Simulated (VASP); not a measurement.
# TePd (P6_3/mmc) in VASP: single point with PBEsol

Aim: the single point of TePd with PBEsol.

All numbers are computed with VASP 6.6.1; they aren't measurements. Logs are shortened: lines on timing, memory, paths and dates and some standing lists are left out, and cuts for length are marked.

## 1. The cell of the first run

Symmetry: P6_3/mmc, No. 194, hexagonal system. The conventional cell has a = 4.152 Å, b = 4.152 Å, c = 5.672 Å, α = 90.00°, β = 90.00°, γ = 120.00°. Within 3.8 Å of Te (site symmetry -6m2) lie 6 Pd at 2.79 Å and 6 Te at 3.71 Å. Within 3.7 Å of Pd (site symmetry -3m) lie 6 Te at 2.79 Å and 2 Pd at 2.84 Å.

## 2. Single point, PBEsol

Input file INCAR:

```
ALGO = Normal
EDIFF = 1E-6
ENCUT = 520
GGA = PS
ISIF = 2
ISMEAR = 0
LASPH = T
LCHARG = F
LREAL = F
LWAVE = F
NBANDS = 24
NELM = 60
PREC = Accurate
SIGMA = 0.15
```

Input file KPOINTS:

```
k-points
0
Gamma
  7 7 4
```

Input file POSCAR:

```
TePd
1.0
    4.1521000000      0.0000000000      0.0000000000
   -2.0760500000      3.5958240000      0.0000000000
    0.0000000000      0.0000000000      5.6719000000
Te Pd
2 2
Direct
    0.3333330000      0.6666670000      0.2500000000
    0.6666670000      0.3333330000      0.7500000000
    0.0000000000      0.0000000000      0.0000000000
    0.0000000000      0.0000000000      0.5000000000
```

Potentials or basis: VASP PAW PBE potentials, release 64 (Te, Pd).

Command:

```console
$ cat potpaw_PBE.64/Te/POTCAR potpaw_PBE.64/Pd/POTCAR > POTCAR
$ mpirun -np 1 vasp_std > vasp.out
```

OUTCAR:

```text
EDIFF = 1E-6
   ENCUT = 520
   GGA = PS
   ISIF = 2
   ISMEAR = 0
   LASPH = T
   LREAL = F
   NELM = 60
   PREC = Accurate

 ion  position               nearest neighbor table
   1  0.333  0.667  0.250-   3 2.79   4 2.79   3 2.79   4 2.79   3 2.79   4 2.79
   2  0.667  0.333  0.750-   3 2.79   4 2.79   3 2.79   4 2.79   3 2.79   4 2.79
   3  0.000  0.000  0.000-   1 2.79   2 2.79   1 2.79   2 2.79   2 2.79   1 2.79   4 2.84   4 2.84

   4  0.000  0.000  0.500-   1 2.79   2 2.79   1 2.79   2 2.79   2 2.79   1 2.79   3 2.84   3 2.84

  LATTYP: Found a hexagonal cell.
 ALAT       =     4.1521000000
 C/A-ratio  =     1.3660316466

  Lattice vectors:

 A1 = (   4.1521000000,   0.0000000000,   0.0000000000)
 A2 = (  -2.0760500000,   3.5958240000,   0.0000000000)
 A3 = (   0.0000000000,   0.0000000000,   5.6719000000)

Analysis of symmetry for initial positions (statically):
=====================================================================
 Subroutine PRICEL returns:
 Original cell was already a primitive cell.

 Routine SETGRP: Setting up the symmetry group for a
 hexagonal supercell.

 Subroutine GETGRP returns: Found 24 space group operations
 (whereof 12 operations were pure point group operations)
 out of a pool of 24 trial point group operations.

The static configuration has the point symmetry D_3d.
 The point group associated with its full space group is D_6h.

Analysis of symmetry for dynamics (positions and initial velocities):
=====================================================================
 Subroutine PRICEL returns:
 Original cell was already a primitive cell.

 Routine SETGRP: Setting up the symmetry group for a
 hexagonal supercell.

 Subroutine GETGRP returns: Found 24 space group operations
 (whereof 12 operations were pure point group operations)
 out of a pool of 24 trial point group operations.

The dynamic configuration has the point symmetry D_3d.
 The point group associated with its full space group is D_6h.

 Subroutine INISYM returns: Found 24 space group operations
 (whereof 12 operations are pure point group operations),
 and found     1 'primitive' translations

----------------------------------------------------------------------------------------

                                     Primitive cell

  volume of cell :      84.6827

  direct lattice vectors                    reciprocal lattice vectors
     4.152100000  0.000000000  0.000000000     0.240841984  0.139050187  0.000000000
    -2.076050000  3.595824000  0.000000000     0.000000000  0.278100374  0.000000000
     0.000000000  0.000000000  5.671900000     0.000000000  0.000000000  0.176307763

  length of vectors
     4.152100000  4.152099932  5.671900000     0.278100370  0.278100374  0.176307763

  position of ions in fractional coordinates (direct lattice)
     0.333333000  0.666667000  0.250000000
     0.666667000  0.333333000  0.750000000
     0.000000000  0.000000000  0.000000000
     0.000000000  0.000000000  0.500000000

  ion indices of the primitive-cell ions
   primitive index   ion index
                 1           1
                 2           2
                 3           3
                 4           4

----------------------------------------------------------------------------------------

 KPOINTS: k-points

Automatic generation of k-mesh.
 Grid dimensions read from file:
 generate k-points for:    7    7    4

 Generating k-lattice:

  Cartesian coordinates                     Fractional coordinates (reciprocal lattice)
     0.034405998  0.019864312  0.000000000     0.142857143  0.000000000  0.000000000
     0.000000000  0.039728625  0.000000000     0.000000000  0.142857143  0.000000000
     0.000000000  0.000000000  0.044076941     0.000000000  0.000000000  0.250000000

  Length of vectors
     0.039728624  0.039728625  0.044076941

  Shift w.r.t. Gamma in fractional coordinates (k-lattice)
     0.000000000  0.000000000  0.000000000

 Subroutine IBZKPT returns following result:
 ===========================================

 Found     24 irreducible k-points:

 Following reciprocal coordinates:
            Coordinates               Weight
  0.000000  0.000000  0.000000      1.000000
  0.142857  0.000000  0.000000      6.000000
  0.285714  0.000000  0.000000      6.000000
  0.428571  0.000000  0.000000      6.000000
  0.142857  0.142857  0.000000      6.000000
  0.285714  0.142857  0.000000     12.000000
[... 16 lines left out ...]
  0.428571  0.142857  0.500000      6.000000
  0.285714  0.285714  0.500000      6.000000
   k-points           NKPTS =     24   k-points in BZ     NKDIM =     24   number of bands    NBANDS=     24
   number of dos      NEDOS =    301   number of ions     NIONS =      4
   total plane-waves  NPLWV =  43008
   dimension x,y,z NGX =    32 NGY =   32 NGZ =   42
   dimension x,y,z NGXF=    64 NGYF=   64 NGZF=   84
   ions per type =               2   2
   NGX,Y,Z   is equivalent  to a cutoff of  12.81, 12.81, 12.31 a.u.
   NGXF,Y,Z  is equivalent  to a cutoff of  25.62, 25.62, 24.62 a.u.
 SYSTEM =  unknown system
   PREC   = accura    normal or accurate (medium, high low for compatibility)
   ISTART =      0    job   : 0-new  1-cont  2-samecut
   ICHARG =      2    charge: 1-file 2-atom 10-const
   ISPIN  =      1    spin polarized calculation?
   LNONCOLLINEAR =      F non collinear calculations
   LSORBIT =      F    spin-orbit coupling
   LASPH  =      T    aspherical Exc in radial PAW
   ENCUT  =  520.0 eV  38.22 Ry    6.18 a.u.   7.72  7.72 10.55*2*pi/ulx,y,z
   NELM   =     60;   NELMIN=  2; NELMDL= -5     # of ELM steps
   EDIFF  = 0.1E-05   stopping-criterion for ELM
   LREAL  =      F    real-space projection
   EDIFFG = 0.1E-04   stopping-criterion for IOM
   NSW    =      0    number of steps for IOM
   IBRION =     -1    ionic relax: 0-MD 1-quasi-New 2-CG
   NFREE  =      0    steps in history (QN), initial steepest desc. (CG)
   ISIF   =      2    stress and relaxation
   ISYM   =      2    0-nonsym 1-usesym 2-fastsym
   POTIM  = 0.5000    time-step for ionic-motion
   TEBEG  =    0.0;   TEEND  =   0.0 temperature during run
   PSTRESS=    0.0 pullay stress
   NELECT =      32.0000    total number of electrons
   NUPDOWN=      -1.0000    fix difference up-down
   EMIN   =  10.00;   EMAX   =-10.00  energy-range for DOS
   EFERMI =   0.00;   METHOD = LEGACY
   ISMEAR =     0;   SIGMA  =   0.15  broadening in eV -4-tet -1-fermi 0-gaus
   EFERMI_NEDOS =   21; number of points for ismear=-14 and -15
   IALGO  =     38    algorithm
   IMIX   =      4    mixing-type and parameters
     AMIX     =   0.40;   BMIX     =  1.00
     AMIX_MAG =   1.60;   BMIX_MAG =  1.00
  volume/ion in A,a.u.               =      21.17       142.87
  Fermi-wavevector in a.u.,A,eV,Ry     =   1.183568  2.236619 19.059494  1.400833
  Thomas-Fermi vector in A             =   2.319800
   LORBIT       =      0    0 simple, 1 ext, 2 COOP (PROOUT), +10 PAW based schemes
   GGA     = PS    functional components
   LHFCALC =     F    Hartree Fock is set to
   AEXX    =    0.0000 exact exchange contribution
   IVDW    =     0    specifies the selected vdW correction
   LEPSILON=     F    determine dielectric tensor
   LRPA    =     F    only Hartree local field effects (RPA)
 non-spin polarized calculation
 Gauss-broadening in eV      SIGMA  =   0.15
  energy-cutoff  :      520.00
  volume of cell :       84.68
 maximum number of plane-waves:      2295
 NGX is ok and might be reduce to    32
   NGX = 15   NGY = 15   NGZ = 21

 number of electron      31.9999995 magnetization

 Free energy of the ion-electron system (eV)
  ---------------------------------------------------
  ext. energy  EPLUGINS =         0.00000000
  ---------------------------------------------------
  free energy    TOTEN  =       -20.50872057 eV

  energy without entropy =      -20.48709312  energy(sigma->0) =      -20.49790685

 E-fermi :   8.9723     XC(G=0): -11.2820

 val. band max:        8.8664095222   @ k =   0.4286   0.1429   0.2500
 cond. band min:       9.0587394818   @ k =   0.2857   0.1429   0.2500
 fundamental gap:      0.1923299596
 Fermi energy:         8.9723232503

 k-point     1 :       0.0000    0.0000    0.0000
  band No.  band energies     occupation
      1      -4.4342      2.00000
      2      -2.0480      2.00000
      3       2.5207      2.00000
      4       3.6067      2.00000
      5       3.6067      2.00000
      6       4.5480      2.00000
[... 16 lines left out ...]
     23      17.1072      0.00000
     24      17.1073      0.00000

 k-point     2 :       0.1429    0.0000    0.0000
  band No.  band energies     occupation
      1      -4.2496      2.00000
      2      -2.1131      2.00000
      3       2.7749      2.00000
      4       3.6719      2.00000
      5       3.7803      2.00000
      6       4.4605      2.00000
[... 16 lines left out ...]
     23      15.3840      0.00000
     24      16.0348      0.00000

 k-point     3 :       0.2857    0.0000    0.0000
  band No.  band energies     occupation
      1      -3.7468      2.00000
      2      -2.2884      2.00000
      3       3.4733      2.00000
      4       3.5676      2.00000
      5       3.7912      2.00000
      6       4.2932      2.00000
[... 16 lines left out ...]
     23      15.6268      0.00000
     24      16.8544      0.00000
[... 514 lines left out ...]
 k-point    23 :       0.4286    0.1429    0.5000
  band No.  band energies     occupation
      1      -2.7297      2.00000
      2      -2.7297      2.00000
      3       2.9225      2.00000
      4       2.9225      2.00000
      5       4.3067      2.00000
      6       4.3067      2.00000
[... 16 lines left out ...]
     23      16.9089      0.00000
     24      16.9089      0.00000

 k-point    24 :       0.2857    0.2857    0.5000
  band No.  band energies     occupation
      1      -2.7009      2.00000
      2      -2.7009      2.00000
      3       3.1738      2.00000
      4       3.1738      2.00000
      5       4.0670      2.00000
      6       4.0670      2.00000
[... 16 lines left out ...]
     23      17.0235      0.00000
     24      17.0235      0.00000

------------------------ aborting loop because EDIFF is reached ----------------------------------------

  FORCE on cell =-STRESS in cart. coord.  units (eV):
  Direction    XX          YY          ZZ          XY          YZ          ZX
  --------------------------------------------------------------------------------------
  -------------------------------------------------------------------------------------
  Total       -0.3000576     -0.3000576     -0.6944215      0.0000000      0.0000000      0.0000000
  in kB       -5.6770193     -5.6770190    -13.1382935      0.0000000      0.0000000      0.0000000
  external PRESSURE =      -8.1641106 kB  Pullay stress =       0.0000000 kB

 VOLUME and BASIS-vectors are now :
 -----------------------------------------------------------------------------
  energy-cutoff  :      520.00
  volume of cell :       84.68
      direct lattice vectors                 reciprocal lattice vectors
     4.152100000  0.000000000  0.000000000     0.240841984  0.139050187  0.000000000
    -2.076050000  3.595824000  0.000000000     0.000000000  0.278100374  0.000000000
     0.000000000  0.000000000  5.671900000     0.000000000  0.000000000  0.176307763

 POSITION                                       TOTAL-FORCE (eV/Angst)
 -----------------------------------------------------------------------------------
     -0.00000      2.39722      1.41797        -0.000000     -0.000000      0.000000
      2.07605      1.19861      4.25392         0.000000      0.000000      0.000000
      0.00000      0.00000      0.00000        -0.000000      0.000000      0.000000
      0.00000      0.00000      2.83595        -0.000000      0.000000      0.000000
 -----------------------------------------------------------------------------------
    total drift:                               -0.000370      0.000089      0.000012

  FREE ENERGIE OF THE ION-ELECTRON SYSTEM (eV)
  ---------------------------------------------------
  free  energy   TOTEN  =       -20.5087205700 eV

  energy  without entropy=      -20.4870931203  energy(sigma->0) =      -20.49790685
```

Run time: 64 s. Hardware: 1 thread of Intel Xeon 8259CL, shared host; peak memory 0.22 GiB.

What came out:

| Item | Value |
| --- | --- |
| Free energy | -20.5087 eV |
| Pressure | -0.8 GPa |
| Band gap on the k mesh | zero (bands 16 and 17 overlap by 1.27 eV) |

Stress tensor (GPa, compression positive):
```
-0.57  0.00  0.00
 0.00 -0.57  0.00
 0.00  0.00 -1.31
```

Caveat: the PAW data sets were made with another functional, which shifts forces and pressure a little; spin-orbit coupling is left out, which moves the levels of the heavy elements.
